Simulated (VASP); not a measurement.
# Sn2Pt (Fm-3m) in VASP: notebook

One crystal, Sn2Pt, is run at these levels: r2SCAN; tasks: single point.

All numbers are computed with VASP 6.6.1; they aren't measurements. Logs are shortened: lines on timing, memory, paths and dates and some standing lists are left out, and cuts for length are marked.

## 1. Starting point

The structure is cubic, space group Fm-3m (No. 225). Conventional cell: a = 6.523 Å, b = 6.523 Å, c = 6.523 Å, α = 90.00°, β = 90.00°, γ = 90.00°. Sn (site symmetry -43m) is surrounded by 4 Pt at 2.82 Å. Pt (site symmetry m-3m) is surrounded by 8 Sn at 2.82 Å.

## 2. Single point, r2SCAN

File POSCAR:

```
Sn2Pt
1.0
    0.0000000000      3.2614169700      3.2614169700
    3.2614169700      0.0000000000      3.2614169700
    3.2614169700      3.2614169700      0.0000000000
Sn Pt
2 1
Direct
    0.2500000000      0.2500000000      0.2500000000
    0.7500000000      0.7500000000      0.7500000000
    0.0000000000      0.0000000000      0.0000000000
```

File INCAR.step1:

```
SYSTEM = Sn2Pt
PREC     = Accurate       ! precision mode
ENCUT    = 520            ! plane-wave cutoff, eV
ISMEAR   = -1             ! smearing method
SIGMA    = 0.1            ! smearing width, eV
LREAL    = .False.        ! projectors in reciprocal space
LASPH    = .True.         ! aspherical terms in the spheres
NELM     = 80             ! most SCF steps
NBANDS   = 26             ! bands
GGA      = PE             ! functional
ALGO     = Normal         ! electronic algorithm
EDIFF    = 1E-4           ! SCF threshold, eV
LWAVE    = .True.         ! write WAVECAR
LCHARG   = .False.        ! write CHGCAR
```

File INCAR.step2:

```
SYSTEM = Sn2Pt
PREC     = Accurate       ! precision mode
ENCUT    = 520            ! plane-wave cutoff, eV
EDIFF    = 1E-6           ! SCF threshold, eV
ISMEAR   = -1             ! smearing method
SIGMA    = 0.1            ! smearing width, eV
LREAL    = .False.        ! projectors in reciprocal space
LASPH    = .True.         ! aspherical terms in the spheres
NELM     = 80             ! most SCF steps
ALGO     = Normal         ! electronic algorithm
ISIF     = 2              ! what is computed and relaxed
LWAVE    = .False.        ! write WAVECAR
LCHARG   = .False.        ! write CHGCAR
METAGGA  = R2SCAN         ! meta-GGA
LMIXTAU  = .True.       
NBANDS   = 26             ! bands
ISTART   = 1
```

File KPOINTS:

```
Automatic mesh
0
Gamma
  9 9 9
  0 0 0
```

Potentials or basis: VASP PAW PBE potentials, release 64 (Sn_d, Pt).

Launch:

```console
> cat potpaw_PBE.64/Sn_d/POTCAR potpaw_PBE.64/Pt/POTCAR > POTCAR
> cp INCAR.step1 INCAR
> mpirun -np 1 vasp_std > vasp.out
> cp INCAR.step2 INCAR
> mpirun -np 1 vasp_std > vasp.out
```

OUTCAR:

```text
SYSTEM = Sn2Pt
   PREC = Accurate
   ENCUT = 520
   EDIFF = 1E-6
   ISMEAR = -1
   LREAL = .False.
   LASPH = .True.
   NELM = 80
   ISIF = 2
   METAGGA = R2SCAN
   ISTART = 1

 ion  position               nearest neighbor table
   1  0.250  0.250  0.250-   3 2.82   3 2.82   3 2.82   3 2.82   2 3.26   2 3.26   2 3.26   2 3.26
                             2 3.26   2 3.26
   2  0.750  0.750  0.750-   3 2.82   3 2.82   3 2.82   3 2.82   1 3.26   1 3.26   1 3.26   1 3.26
                             1 3.26   1 3.26
   3  0.000  0.000  0.000-   1 2.82   2 2.82   2 2.82   2 2.82   2 2.82   1 2.82   1 2.82   1 2.82

  LATTYP: Found a face centered cubic cell.
 ALAT       =     6.5228339400

  Lattice vectors:

 A1 = (   0.0000000000,   3.2614169700,   3.2614169700)
 A2 = (   3.2614169700,   0.0000000000,   3.2614169700)
 A3 = (   3.2614169700,   3.2614169700,   0.0000000000)

Analysis of symmetry for initial positions (statically):
=====================================================================
 Subroutine PRICEL returns:
 Original cell was already a primitive cell.

 Routine SETGRP: Setting up the symmetry group for a
 face centered cubic supercell.

 Subroutine GETGRP returns: Found 48 space group operations
 (whereof 48 operations were pure point group operations)
 out of a pool of 48 trial point group operations.

The static configuration has the point symmetry O_h .

Analysis of symmetry for dynamics (positions and initial velocities):
=====================================================================
 Subroutine PRICEL returns:
 Original cell was already a primitive cell.

 Routine SETGRP: Setting up the symmetry group for a
 face centered cubic supercell.

 Subroutine GETGRP returns: Found 48 space group operations
 (whereof 48 operations were pure point group operations)
 out of a pool of 48 trial point group operations.

The dynamic configuration has the point symmetry O_h .

 Subroutine INISYM returns: Found 48 space group operations
 (whereof 48 operations are pure point group operations),
 and found     1 'primitive' translations

----------------------------------------------------------------------------------------

                                     Primitive cell

  volume of cell :      69.3823

  direct lattice vectors                    reciprocal lattice vectors
     0.000000000  3.261416970  3.261416970    -0.153307597  0.153307597  0.153307597
     3.261416970  0.000000000  3.261416970     0.153307597 -0.153307597  0.153307597
     3.261416970  3.261416970  0.000000000     0.153307597  0.153307597 -0.153307597

  length of vectors
     4.612340112  4.612340112  4.612340112     0.265536548  0.265536548  0.265536548

  position of ions in fractional coordinates (direct lattice)
     0.250000000  0.250000000  0.250000000
     0.750000000  0.750000000  0.750000000
     0.000000000  0.000000000  0.000000000

  ion indices of the primitive-cell ions
   primitive index   ion index
                 1           1
                 2           2
                 3           3

----------------------------------------------------------------------------------------

 KPOINTS: Automatic mesh

Automatic generation of k-mesh.
 Grid dimensions read from file:
 generate k-points for:    9    9    9

 Generating k-lattice:

  Cartesian coordinates                     Fractional coordinates (reciprocal lattice)
    -0.017034177  0.017034177  0.017034177     0.111111111  0.000000000  0.000000000
     0.017034177 -0.017034177  0.017034177     0.000000000  0.111111111  0.000000000
     0.017034177  0.017034177 -0.017034177     0.000000000  0.000000000  0.111111111

  Length of vectors
     0.029504061  0.029504061  0.029504061

  Shift w.r.t. Gamma in fractional coordinates (k-lattice)
     0.000000000  0.000000000  0.000000000

 Subroutine IBZKPT returns following result:
 ===========================================

 Found     35 irreducible k-points:

 Following reciprocal coordinates:
            Coordinates               Weight
  0.000000  0.000000  0.000000      1.000000
  0.111111  0.000000  0.000000      8.000000
  0.222222  0.000000  0.000000      8.000000
  0.333333  0.000000  0.000000      8.000000
  0.444444  0.000000  0.000000      8.000000
  0.111111  0.111111  0.000000      6.000000
[... 16 lines left out ...]
 -0.333333  0.333333  0.000000     12.000000
  0.444444  0.444444  0.000000      6.000000
 [... further k-points ...]
   k-points           NKPTS =     35   k-points in BZ     NKDIM =     35   number of bands    NBANDS=     26
   number of dos      NEDOS =    301   number of ions     NIONS =      3
   total plane-waves  NPLWV =  46656
   dimension x,y,z NGX =    36 NGY =   36 NGZ =   36
   dimension x,y,z NGXF=    72 NGYF=   72 NGZF=   72
   ions per type =               2   1
   NGX,Y,Z   is equivalent  to a cutoff of  12.98, 12.98, 12.98 a.u.
   NGXF,Y,Z  is equivalent  to a cutoff of  25.95, 25.95, 25.95 a.u.
 SYSTEM =  Sn2Pt
   PREC   = accura    normal or accurate (medium, high low for compatibility)
   ISTART =      1    job   : 0-new  1-cont  2-samecut
   ICHARG =      0    charge: 1-file 2-atom 10-const
   ISPIN  =      1    spin polarized calculation?
   LNONCOLLINEAR =      F non collinear calculations
   LSORBIT =      F    spin-orbit coupling
   LASPH  =      T    aspherical Exc in radial PAW
   ENCUT  =  520.0 eV  38.22 Ry    6.18 a.u.   8.58  8.58  8.58*2*pi/ulx,y,z
   NELM   =     80;   NELMIN=  2; NELMDL=  0     # of ELM steps
   EDIFF  = 0.1E-05   stopping-criterion for ELM
   LREAL  =      F    real-space projection
   EDIFFG = 0.1E-04   stopping-criterion for IOM
   NSW    =      0    number of steps for IOM
   IBRION =     -1    ionic relax: 0-MD 1-quasi-New 2-CG
   NFREE  =      0    steps in history (QN), initial steepest desc. (CG)
   ISIF   =      2    stress and relaxation
   ISYM   =      2    0-nonsym 1-usesym 2-fastsym
   POTIM  = 0.5000    time-step for ionic-motion
   TEBEG  =    0.0;   TEEND  =   0.0 temperature during run
   PSTRESS=    0.0 pullay stress
   NELECT =      38.0000    total number of electrons
   NUPDOWN=      -1.0000    fix difference up-down
   EMIN   =  10.00;   EMAX   =-10.00  energy-range for DOS
   EFERMI =   0.00;   METHOD = LEGACY
   ISMEAR =    -1;   SIGMA  =   0.10  broadening in eV -4-tet -1-fermi 0-gaus
   EFERMI_NEDOS =   21; number of points for ismear=-14 and -15
   IALGO  =     38    algorithm
   IMIX   =      4    mixing-type and parameters
     AMIX     =   0.40;   BMIX     =  1.00
     AMIX_MAG =   1.60;   BMIX_MAG =  1.00
  volume/ion in A,a.u.               =      23.13       156.07
  Fermi-wavevector in a.u.,A,eV,Ry     =   1.339429  2.531154 24.409806  1.794070
  Thomas-Fermi vector in A             =   2.467822
   LORBIT       =      0    0 simple, 1 ext, 2 COOP (PROOUT), +10 PAW based schemes
   METAGGA = R2SCAN    functional components
   LHFCALC =     F    Hartree Fock is set to
   AEXX    =    0.0000 exact exchange contribution
   IVDW    =     0    specifies the selected vdW correction
   LEPSILON=     F    determine dielectric tensor
   LRPA    =     F    only Hartree local field effects (RPA)
 non-spin polarized calculation
  energy-cutoff  :      520.00
  volume of cell :       69.38
 maximum number of plane-waves:      1893
   NGX = 17   NGY = 17   NGZ = 17

 number of electron      37.9999991 magnetization

 Free energy of the ion-electron system (eV)
  ---------------------------------------------------
  ext. energy  EPLUGINS =         0.00000000
  ---------------------------------------------------
  free energy    TOTEN  =      -102.32437494 eV

  energy without entropy =     -102.28760293  energy(sigma->0) =     -102.30598893

 E-fermi :   8.8811     XC(G=0): -11.8253

 val. band max:        8.8439607596   @ k =   0.3333   0.0000   0.0000
 cond. band min:       8.9072337331   @ k =   0.4444   0.3333   0.1111
 fundamental gap:      0.0632729735
 Fermi energy:         8.8810724093

 k-point     1 :       0.0000    0.0000    0.0000
  band No.  band energies     occupation
      1     -13.7101      2.00000
      2     -13.7101      2.00000
      3     -13.6166      2.00000
      4     -13.6166      2.00000
      5     -13.6166      2.00000
      6     -13.4823      2.00000
[... 18 lines left out ...]
     25      13.2040      0.00000
     26      13.2040      0.00000

 k-point     2 :       0.1111    0.0000    0.0000
  band No.  band energies     occupation
      1     -13.7001      2.00000
      2     -13.7001      2.00000
      3     -13.6147      2.00000
      4     -13.6123      2.00000
      5     -13.6123      2.00000
      6     -13.4861      2.00000
[... 18 lines left out ...]
     25      13.5274      0.00000
     26      13.5274      0.00000

 k-point     3 :       0.2222    0.0000    0.0000
  band No.  band energies     occupation
      1     -13.6712      2.00000
      2     -13.6712      2.00000
      3     -13.6076      2.00000
      4     -13.6000      2.00000
      5     -13.6000      2.00000
      6     -13.4970      2.00000
[... 18 lines left out ...]
     25      14.5077      0.00000
     26      14.5077      0.00000

 k-point     4 :       0.3333    0.0000    0.0000
  band No.  band energies     occupation
      1     -13.6269      2.00000
      2     -13.6269      2.00000
      3     -13.5926      2.00000
      4     -13.5814      2.00000
      5     -13.5814      2.00000
      6     -13.5140      2.00000
[... 18 lines left out ...]
     25      15.7715      0.00000
     26      15.7715      0.00000

 k-point     5 :       0.4444    0.0000    0.0000
  band No.  band energies     occupation
      1     -13.5728      2.00000
      2     -13.5728      2.00000
      3     -13.5714      2.00000
      4     -13.5589      2.00000
      5     -13.5589      2.00000
      6     -13.5354      2.00000
[... 18 lines left out ...]
     25      16.9360      0.00000
     26      16.9360      0.00000

 k-point     6 :       0.1111    0.1111    0.0000
  band No.  band energies     occupation
      1     -13.7082      2.00000
      2     -13.6861      2.00000
      3     -13.6197      2.00000
      4     -13.6084      2.00000
      5     -13.6084      2.00000
      6     -13.4892      2.00000
[... 427 lines left out ...]
 k-point    21 :       0.4444    0.3333    0.0000
  band No.  band energies     occupation
      1     -13.6866      2.00000
      2     -13.6347      2.00000
      3     -13.5755      2.00000
      4     -13.5525      2.00000
      5     -13.5520      2.00000
      6     -13.5381      2.00000
[... 18 lines left out ...]
     25      18.2160      0.00000
     26      18.5991      0.00000

 k-point    22 :      -0.4444    0.3333    0.0000
  band No.  band energies     occupation
      1     -13.6589      2.00000
      2     -13.6207      2.00000
      3     -13.6034      2.00000
      4     -13.5539      2.00000
      5     -13.5488      2.00000
      6     -13.5405      2.00000
[... 18 lines left out ...]
     25      16.9377      0.00000
     26      18.1454      0.00000

 k-point    23 :      -0.3333    0.3333    0.0000
  band No.  band energies     occupation
      1     -13.6239      2.00000
      2     -13.6178      2.00000
      3     -13.5977      2.00000
      4     -13.5696      2.00000
      5     -13.5608      2.00000
      6     -13.5298      2.00000
[... 18 lines left out ...]
     25      16.0744      0.00000
     26      16.9676      0.00000

 k-point    24 :       0.4444    0.4444    0.0000
  band No.  band energies     occupation
      1     -13.6942      2.00000
      2     -13.6426      2.00000
      3     -13.5919      2.00000
      4     -13.5482      2.00000
      5     -13.5482      2.00000
      6     -13.5396      2.00000
[... 18 lines left out ...]
     25      17.9006      0.00000
     26      18.6446      0.00000

 [... further k-points ...]
[... 5 lines left out ...]
  --------------------------------------------------------------------------------------
  -------------------------------------------------------------------------------------
  Total       -0.8194134     -0.8194134     -0.8194134     -0.0000000      0.0000000     -0.0000000
  in kB      -18.9218975    -18.9218975    -18.9218975     -0.0000000      0.0000000     -0.0000000
  external PRESSURE =     -18.9218975 kB  Pullay stress =       0.0000000 kB

 VOLUME and BASIS-vectors are now :
 -----------------------------------------------------------------------------
  energy-cutoff  :      520.00
  volume of cell :       69.38
      direct lattice vectors                 reciprocal lattice vectors
     0.000000000  3.261416970  3.261416970    -0.153307597  0.153307597  0.153307597
     3.261416970  0.000000000  3.261416970     0.153307597 -0.153307597  0.153307597
     3.261416970  3.261416970  0.000000000     0.153307597  0.153307597 -0.153307597

 POSITION                                       TOTAL-FORCE (eV/Angst)
 -----------------------------------------------------------------------------------
      1.63071      1.63071      1.63071        -0.000000     -0.000000     -0.000000
      4.89213      4.89213      4.89213         0.000000      0.000000      0.000000
      0.00000      0.00000      0.00000         0.000000     -0.000000      0.000000
 -----------------------------------------------------------------------------------
    total drift:                                0.000000      0.000000      0.000000

  FREE ENERGIE OF THE ION-ELECTRON SYSTEM (eV)
  ---------------------------------------------------
  free  energy   TOTEN  =      -102.3243749442 eV

  energy  without entropy=     -102.2876029255  energy(sigma->0) =     -102.30598893
```

Wall time 90 s (1 thread of Intel Xeon 6975P-C (Granite Rapids), shared host); peak memory 0.25 GiB.

What came out:

| Quantity | Value |
| --- | --- |
| Free energy | -102.3244 eV |
| Pressure | -1.9 GPa |
| Band gap on the k mesh | none (metal or under the smearing width) |

Caveat: the PAW data sets were made with another functional, which shifts forces and pressure a little.

## 3. Single point, r2SCAN

This run uses another cell than the first one, of 23.58 Å³/atom, 1.020 times its volume.

File POSCAR:

```
Sn2Pt
1.0
    0.0000000000      3.2825956000      3.2825956000
    3.2825956000      0.0000000000      3.2825956000
    3.2825956000      3.2825956000      0.0000000000
Sn Pt
2 1
Direct
    0.2500000000      0.2500000000      0.2500000000
    0.7500000000      0.7500000000      0.7500000000
    0.0000000000      0.0000000000      0.0000000000
```

File INCAR.step1:

```
SYSTEM = Sn2Pt
  PREC = Accurate
  ENCUT = 520
  ISMEAR = -1
  SIGMA = 0.1
  LREAL = .False.
  LASPH = .True.
  NELM = 100
  NBANDS = 26
  GGA = PE
  ALGO = Normal
  EDIFF = 1E-4
  LWAVE = .True.
  LCHARG = .False.
```

File INCAR.step2:

```
SYSTEM = Sn2Pt
  PREC = Accurate
  ENCUT = 520
  EDIFF = 1E-7
  ISMEAR = -1
  SIGMA = 0.1
  LREAL = .False.
  LASPH = .True.
  NELM = 100
  ALGO = Normal
  ISIF = 2
  LWAVE = .False.
  LCHARG = .False.
  METAGGA = R2SCAN
  LMIXTAU = .True.
  NBANDS = 26
  ISTART = 1
```

File KPOINTS:

```
regular mesh
0
Gamma
  9 9 9
  0 0 0
```

Potentials or basis: VASP PAW PBE potentials, release 64 (Sn_d, Pt).

Launch:

```console
> cat potpaw_PBE.64/Sn_d/POTCAR potpaw_PBE.64/Pt/POTCAR > POTCAR
> cp INCAR.step1 INCAR
> mpirun -np 1 vasp_std > vasp.out
> cp INCAR.step2 INCAR
> mpirun -np 1 vasp_std > vasp.out
```

Run time: 2.3 min. Hardware: 1 thread of Intel Xeon 6975P-C (Granite Rapids), shared host; peak memory 0.25 GiB.

Results (log left out):

```yaml
Free_energy: -102.3015 eV
Pressure: -3.6 GPa
Band_gap_on_the_k_mesh: none (metal or under the smearing width)
```

Levels at points of the mesh, in eV from the Fermi level:
```tsv
k point	band 15	band 16	band 17	band 18	band 19	band 20	band 21	band 22	band 23	band 24
(0.00, 0.00, 0.00)	-3.56	-3.56	-2.98	2.41	2.41	2.41	2.75	2.75	2.75	4.34
```

Caveat: the PAW data sets were made with another functional, which shifts forces and pressure a little. Spin-orbit coupling is left out, which matters for the levels of Pt.

## 4. Single point, r2SCAN

This run uses another cell than the first one, of 24.03 Å³/atom, 1.039 times its volume.

File POSCAR:

```
Sn2Pt
1.0
    0.0000000000      3.3035044200      3.3035044200
    3.3035044200      0.0000000000      3.3035044200
    3.3035044200      3.3035044200      0.0000000000
Sn Pt
2 1
Direct
    0.2500000000      0.2500000000      0.2500000000
    0.7500000000      0.7500000000      0.7500000000
    0.0000000000      0.0000000000      0.0000000000
```

File INCAR.step1:

```
PREC = Accurate
ENCUT = 520
ISMEAR = -1
SIGMA = 0.1
LREAL = F
LASPH = T
NELM = 100
NBANDS = 26
GGA = PE
ALGO = Normal
EDIFF = 1E-4
LWAVE = T
LCHARG = F
```

File INCAR.step2:

```
PREC = Accurate
ENCUT = 520
EDIFF = 1E-6
ISMEAR = -1
SIGMA = 0.1
LREAL = F
LASPH = T
NELM = 100
ALGO = Normal
ISIF = 2
LWAVE = F
LCHARG = F
METAGGA = R2SCAN
LMIXTAU = T
NBANDS = 26
ISTART = 1
```

File KPOINTS:

```
regular mesh
0
Gamma
  9 9 9
```

Launch:

```console
> cat potpaw_PBE.64/Sn_d/POTCAR potpaw_PBE.64/Pt/POTCAR > POTCAR
> cp INCAR.step1 INCAR
> mpirun -np 1 vasp_std > vasp.out
> cp INCAR.step2 INCAR
> mpirun -np 1 vasp_std > vasp.out
```

It took 90 s on 1 thread of Intel Xeon 6975P-C (Granite Rapids), shared host; peak memory 0.25 GiB.

Results (log left out):

| Property | Result |
| --- | --- |
| Free energy | -102.2648 eV |
| Pressure | -5.2 GPa |
| Band gap on the k mesh | none (metal or under the smearing width) |

Levels at points of the mesh, in eV from the Fermi level:
```csv
k point,band 17,band 18,band 19,band 20,band 21,band 22
"(0.00, 0.00, 0.00)",-3.05,2.38,2.38,2.38,2.74,2.74
```

Caveat: the PAW data sets were made with another functional, which shifts forces and pressure a little.

## 5. The runs side by side

```tsv
cell	gap on the mesh (eV)	pressure (GPa)
Fm-3m, 23.13 Å³/atom	none	-1.9
Fm-3m, 23.58 Å³/atom	none	-3.6
Fm-3m, 24.03 Å³/atom	none	-5.2
```

Alike in all rows: task single point; level r2SCAN; potentials or basis VASP PAW PBE potentials, release 64 (Sn_d, Pt); no spin polarisation; k mesh 9 × 9 × 9; cutoff (eV) 520; smearing fermi-dirac 0.1 eV.

Every run on the cell as given and a fine mesh finds a metal.

Caveats: the PAW data sets were made with another functional, which shifts forces and pressure a little.

Absolute energies hang on the potentials; compare differences alone.
